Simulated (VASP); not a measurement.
# Sn2Pt (Fm-3m) in VASP: single point with r2SCAN

Aim: the single point of Sn2Pt with r2SCAN.

Everything below comes from runs of VASP 6.6.1. Logs are shortened: lines on timing, memory, paths and dates and some standing lists are left out, and cuts for length are marked.

**1. The cell of the first run**

It takes space group Fm-3m (No. 225, cubic). The conventional cell has a = 6.425 Å, b = 6.425 Å, c = 6.425 Å, α = 90.00°, β = 90.00°, γ = 90.00°. Within 3.7 Å of Sn (site symmetry -43m) lie 4 Pt at 2.78 Å and 6 Sn at 3.21 Å. Pt (site symmetry m-3m) has 8 Sn at 2.78 Å within 3.7 Å.

**2. Single point, r2SCAN**

The input, POSCAR:

```
Sn2Pt
1.0
    0.0000000000      3.2125000000      3.2125000000
    3.2125000000      0.0000000000      3.2125000000
    3.2125000000      3.2125000000      0.0000000000
Sn Pt
2 1
Direct
    0.2500000000      0.2500000000      0.2500000000
    0.7500000000      0.7500000000      0.7500000000
    0.0000000000      0.0000000000      0.0000000000
```

The input, INCAR.step1:

```
SYSTEM = Sn2Pt
PREC = Accurate ; ENCUT = 550
ISMEAR = -1 ; SIGMA = 0.1
LREAL = .FALSE. ; LASPH = .TRUE.
NELM = 120 ; NBANDS = 26
GGA = PE ; ALGO = Normal
EDIFF = 1E-5 ; LWAVE = .TRUE.
LCHARG = .FALSE. ; GGA_COMPAT = .FALSE.
```

The input, INCAR.step2:

```
SYSTEM = Sn2Pt
PREC = Accurate ; ENCUT = 550
EDIFF = 1E-6 ; ISMEAR = -1
SIGMA = 0.1 ; LREAL = .FALSE.
LASPH = .TRUE. ; NELM = 120
ALGO = Normal ; ISIF = 2
LWAVE = .FALSE. ; LCHARG = .TRUE.
METAGGA = R2SCAN ; LMIXTAU = .TRUE.
LELF = .TRUE. ; LVHAR = .TRUE.
NBANDS = 26 ; ISTART = 1
GGA_COMPAT = .FALSE.
```

The input, KPOINTS:

```
Automatic mesh
0
G
  6 6 6
  0 0 0
```

Potentials or basis: VASP PAW PBE potentials, release 64 (Sn_d, Pt).

Started as:

```bash
> cat potpaw_PBE.64/Sn_d/POTCAR potpaw_PBE.64/Pt/POTCAR > POTCAR
> cp INCAR.step1 INCAR
> mpirun -np 1 vasp_std > vasp.out
> cp INCAR.step2 INCAR
> mpirun -np 1 vasp_std > vasp.out
```

OUTCAR:

```text
SYSTEM = Sn2Pt
   PREC = Accurate
   ENCUT = 550
   EDIFF = 1E-6
   ISMEAR = -1
   LREAL = .FALSE.
   LASPH = .TRUE.
   NELM = 120
   ISIF = 2
   METAGGA = R2SCAN
   ISTART = 1

 ion  position               nearest neighbor table
   1  0.250  0.250  0.250-   3 2.78   3 2.78   3 2.78   3 2.78   2 3.21   2 3.21   2 3.21   2 3.21
                             2 3.21   2 3.21
   2  0.750  0.750  0.750-   3 2.78   3 2.78   3 2.78   3 2.78   1 3.21   1 3.21   1 3.21   1 3.21
                             1 3.21   1 3.21
   3  0.000  0.000  0.000-   2 2.78   2 2.78   2 2.78   1 2.78   1 2.78   1 2.78   2 2.78   1 2.78

  LATTYP: Found a face centered cubic cell.
 ALAT       =     6.4250000000

  Lattice vectors:

 A1 = (   0.0000000000,   3.2125000000,   3.2125000000)
 A2 = (   3.2125000000,   0.0000000000,   3.2125000000)
 A3 = (   3.2125000000,   3.2125000000,   0.0000000000)

Analysis of symmetry for initial positions (statically):
=====================================================================
 Subroutine PRICEL returns:
 Original cell was already a primitive cell.

 Routine SETGRP: Setting up the symmetry group for a
 face centered cubic supercell.

 Subroutine GETGRP returns: Found 48 space group operations
 (whereof 48 operations were pure point group operations)
 out of a pool of 48 trial point group operations.

The static configuration has the point symmetry O_h .

Analysis of symmetry for dynamics (positions and initial velocities):
=====================================================================
 Subroutine PRICEL returns:
 Original cell was already a primitive cell.

 Routine SETGRP: Setting up the symmetry group for a
 face centered cubic supercell.

 Subroutine GETGRP returns: Found 48 space group operations
 (whereof 48 operations were pure point group operations)
 out of a pool of 48 trial point group operations.

The dynamic configuration has the point symmetry O_h .

 Subroutine INISYM returns: Found 48 space group operations
 (whereof 48 operations are pure point group operations),
 and found     1 'primitive' translations

----------------------------------------------------------------------------------------

                                     Primitive cell

  volume of cell :      66.3070

  direct lattice vectors                    reciprocal lattice vectors
     0.000000000  3.212500000  3.212500000    -0.155642023  0.155642023  0.155642023
     3.212500000  0.000000000  3.212500000     0.155642023 -0.155642023  0.155642023
     3.212500000  3.212500000  0.000000000     0.155642023  0.155642023 -0.155642023

  length of vectors
     4.543161069  4.543161069  4.543161069     0.269579892  0.269579892  0.269579892

  position of ions in fractional coordinates (direct lattice)
     0.250000000  0.250000000  0.250000000
     0.750000000  0.750000000  0.750000000
     0.000000000  0.000000000  0.000000000

  ion indices of the primitive-cell ions
   primitive index   ion index
                 1           1
                 2           2
                 3           3

----------------------------------------------------------------------------------------

 KPOINTS: Automatic mesh

Automatic generation of k-mesh.
 Grid dimensions read from file:
 generate k-points for:    6    6    6

 Generating k-lattice:

  Cartesian coordinates                     Fractional coordinates (reciprocal lattice)
    -0.025940337  0.025940337  0.025940337     0.166666667  0.000000000  0.000000000
     0.025940337 -0.025940337  0.025940337     0.000000000  0.166666667  0.000000000
     0.025940337  0.025940337 -0.025940337     0.000000000  0.000000000  0.166666667

  Length of vectors
     0.044929982  0.044929982  0.044929982

  Shift w.r.t. Gamma in fractional coordinates (k-lattice)
     0.000000000  0.000000000  0.000000000

 Subroutine IBZKPT returns following result:
 ===========================================

 Found     16 irreducible k-points:

 Following reciprocal coordinates:
            Coordinates               Weight
  0.000000  0.000000  0.000000      1.000000
  0.166667  0.000000  0.000000      8.000000
  0.333333  0.000000  0.000000      8.000000
  0.500000  0.000000  0.000000      4.000000
  0.166667  0.166667  0.000000      6.000000
  0.333333  0.166667  0.000000     24.000000
[... 8 lines left out ...]
 -0.333333  0.333333  0.166667     24.000000
 -0.333333  0.500000  0.166667     12.000000
   k-points           NKPTS =     16   k-points in BZ     NKDIM =     16   number of bands    NBANDS=     26
   number of dos      NEDOS =    301   number of ions     NIONS =      3
   total plane-waves  NPLWV =  46656
   dimension x,y,z NGX =    36 NGY =   36 NGZ =   36
   dimension x,y,z NGXF=    72 NGYF=   72 NGZF=   72
   ions per type =               2   1
   NGX,Y,Z   is equivalent  to a cutoff of  13.17, 13.17, 13.17 a.u.
   NGXF,Y,Z  is equivalent  to a cutoff of  26.35, 26.35, 26.35 a.u.
 SYSTEM =  Sn2Pt
   PREC   = accura    normal or accurate (medium, high low for compatibility)
   ISTART =      1    job   : 0-new  1-cont  2-samecut
   ICHARG =      0    charge: 1-file 2-atom 10-const
   ISPIN  =      1    spin polarized calculation?
   LNONCOLLINEAR =      F non collinear calculations
   LSORBIT =      F    spin-orbit coupling
   LASPH  =      T    aspherical Exc in radial PAW
   ENCUT  =  550.0 eV  40.42 Ry    6.36 a.u.   8.69  8.69  8.69*2*pi/ulx,y,z
   NELM   =    120;   NELMIN=  2; NELMDL=  0     # of ELM steps
   EDIFF  = 0.1E-05   stopping-criterion for ELM
   LREAL  =      F    real-space projection
   EDIFFG = 0.1E-04   stopping-criterion for IOM
   NSW    =      0    number of steps for IOM
   IBRION =     -1    ionic relax: 0-MD 1-quasi-New 2-CG
   NFREE  =      0    steps in history (QN), initial steepest desc. (CG)
   ISIF   =      2    stress and relaxation
   ISYM   =      2    0-nonsym 1-usesym 2-fastsym
   POTIM  = 0.5000    time-step for ionic-motion
   TEBEG  =    0.0;   TEEND  =   0.0 temperature during run
   PSTRESS=    0.0 pullay stress
   NELECT =      38.0000    total number of electrons
   NUPDOWN=      -1.0000    fix difference up-down
   EMIN   =  10.00;   EMAX   =-10.00  energy-range for DOS
   EFERMI =   0.00;   METHOD = LEGACY
   ISMEAR =    -1;   SIGMA  =   0.10  broadening in eV -4-tet -1-fermi 0-gaus
   EFERMI_NEDOS =   21; number of points for ismear=-14 and -15
   IALGO  =     38    algorithm
   IMIX   =      4    mixing-type and parameters
     AMIX     =   0.40;   BMIX     =  1.00
     AMIX_MAG =   1.60;   BMIX_MAG =  1.00
  volume/ion in A,a.u.               =      22.10       149.15
  Fermi-wavevector in a.u.,A,eV,Ry     =   1.359825  2.569696 25.158845  1.849123
  Thomas-Fermi vector in A             =   2.486539
   LORBIT       =      0    0 simple, 1 ext, 2 COOP (PROOUT), +10 PAW based schemes
   METAGGA = R2SCAN    functional components
   LHFCALC =     F    Hartree Fock is set to
   AEXX    =    0.0000 exact exchange contribution
   IVDW    =     0    specifies the selected vdW correction
   LEPSILON=     F    determine dielectric tensor
   LRPA    =     F    only Hartree local field effects (RPA)
 non-spin polarized calculation
  energy-cutoff  :      550.00
  volume of cell :       66.31
 maximum number of plane-waves:      1964
   NGX = 17   NGY = 17   NGZ = 17

 number of electron      38.0000013 magnetization

 Free energy of the ion-electron system (eV)
  ---------------------------------------------------
  ext. energy  EPLUGINS =         0.00000000
  ---------------------------------------------------
  free energy    TOTEN  =      -102.27946086 eV

  energy without entropy =     -102.22518900  energy(sigma->0) =     -102.25232493

 E-fermi :   9.5539     XC(G=0): -12.0869

 val. band max:        9.5523758069   @ k =   0.1667   0.1667   0.0000
 cond. band min:       9.5972272172   @ k =   0.5000   0.3333   0.0000
 fundamental gap:      0.0448514102
 Fermi energy:         9.5538583777

 k-point     1 :       0.0000    0.0000    0.0000
  band No.  band energies     occupation
      1     -13.1438      2.00000
      2     -13.1438      2.00000
      3     -13.0364      2.00000
      4     -13.0364      2.00000
      5     -13.0364      2.00000
      6     -12.8808      2.00000
[... 18 lines left out ...]
     25      13.8448      0.00000
     26      13.8448      0.00000

 k-point     2 :       0.1667    0.0000    0.0000
  band No.  band energies     occupation
      1     -13.1181      2.00000
      2     -13.1181      2.00000
      3     -13.0318      2.00000
      4     -13.0255      2.00000
      5     -13.0255      2.00000
      6     -12.8905      2.00000
[... 18 lines left out ...]
     25      14.6438      0.00000
     26      14.6438      0.00000

 k-point     3 :       0.3333    0.0000    0.0000
  band No.  band energies     occupation
      1     -13.0479      2.00000
      2     -13.0479      2.00000
      3     -13.0098      2.00000
      4     -12.9959      2.00000
      5     -12.9959      2.00000
      6     -12.9175      2.00000
[... 18 lines left out ...]
     25      16.5196      0.00000
     26      16.5196      0.00000

 k-point     4 :       0.5000    0.0000    0.0000
  band No.  band energies     occupation
      1     -12.9781      2.00000
      2     -12.9594      2.00000
      3     -12.9594      2.00000
      4     -12.9582      2.00000
      5     -12.9582      2.00000
      6     -12.9528      2.00000
[... 18 lines left out ...]
     25      17.9365      0.00000
     26      18.0907      0.00000
[... 264 lines left out ...]
      1     -13.0902      2.00000
      2     -13.0354      2.00000
      3     -12.9758      2.00000
      4     -12.9698      2.00000
      5     -12.9586      2.00000
      6     -12.9550      2.00000
[... 18 lines left out ...]
     25      17.3219      0.00000
     26      18.6295      0.00000

 k-point    15 :      -0.3333    0.3333    0.1667
  band No.  band energies     occupation
      1     -13.0409      2.00000
      2     -13.0407      2.00000
      3     -13.0124      2.00000
      4     -12.9935      2.00000
      5     -12.9546      2.00000
      6     -12.9517      2.00000
[... 18 lines left out ...]
     25      16.4676      0.00000
     26      19.6209      0.00000

 k-point    16 :      -0.3333    0.5000    0.1667
  band No.  band energies     occupation
      1     -13.0849      2.00000
      2     -13.0413      2.00000
      3     -13.0321      2.00000
      4     -12.9780      2.00000
      5     -12.9536      2.00000
      6     -12.9502      2.00000
[... 18 lines left out ...]
     25      18.3450      0.00000
     26      19.7433      0.00000

------------------------ aborting loop because EDIFF is reached ----------------------------------------

  FORCE on cell =-STRESS in cart. coord.  units (eV):
  Direction    XX          YY          ZZ          XY          YZ          ZX
  --------------------------------------------------------------------------------------
  -------------------------------------------------------------------------------------
  Total        1.1566765      1.1566765      1.1566765     -0.0000000     -0.0000000     -0.0000000
  in kB       27.9487946     27.9487946     27.9487946     -0.0000000     -0.0000000     -0.0000000
  external PRESSURE =      27.9487946 kB  Pullay stress =       0.0000000 kB

 VOLUME and BASIS-vectors are now :
 -----------------------------------------------------------------------------
  energy-cutoff  :      550.00
  volume of cell :       66.31
      direct lattice vectors                 reciprocal lattice vectors
     0.000000000  3.212500000  3.212500000    -0.155642023  0.155642023  0.155642023
     3.212500000  0.000000000  3.212500000     0.155642023 -0.155642023  0.155642023
     3.212500000  3.212500000  0.000000000     0.155642023  0.155642023 -0.155642023

 POSITION                                       TOTAL-FORCE (eV/Angst)
 -----------------------------------------------------------------------------------
      1.60625      1.60625      1.60625        -0.000000      0.000000     -0.000000
      4.81875      4.81875      4.81875         0.000000     -0.000000      0.000000
      0.00000      0.00000      0.00000         0.000000      0.000000     -0.000000
 -----------------------------------------------------------------------------------
    total drift:                                0.000000      0.000000      0.000000

  FREE ENERGIE OF THE ION-ELECTRON SYSTEM (eV)
  ---------------------------------------------------
  free  energy   TOTEN  =      -102.2794608596 eV

  energy  without entropy=     -102.2251890010  energy(sigma->0) =     -102.25232493
```

Run time: 2.8 min. Hardware: 1 thread of Intel Xeon 8259CL, shared host; peak memory 0.19 GiB.

What came out:

* Free energy: -102.2795 eV
* Pressure: 2.8 GPa
* Band gap on the k mesh: zero (bands 19 and 20 overlap by 3.28 eV)

Levels at points of the mesh, in eV from the Fermi level:
```
           k point  band 17  band 18  band 19  band 20  band 21  band 22
(0.00, 0.00, 0.00)    -2.71     2.53     2.53     2.53     2.80     2.80
(0.50, 0.00, 0.00)    -3.86    -0.77    -0.77     0.98     1.17     2.94
(0.50, 0.50, 0.00)    -3.79    -3.62    -3.62    -0.50     2.26     7.60
```

Caveat: the PAW data sets were made with another functional, which shifts forces and pressure a little; spin-orbit coupling is left out, which moves the levels of the heavy elements.

The gap in the log of VASP goes by the Fermi energy; the results here count the filled bands.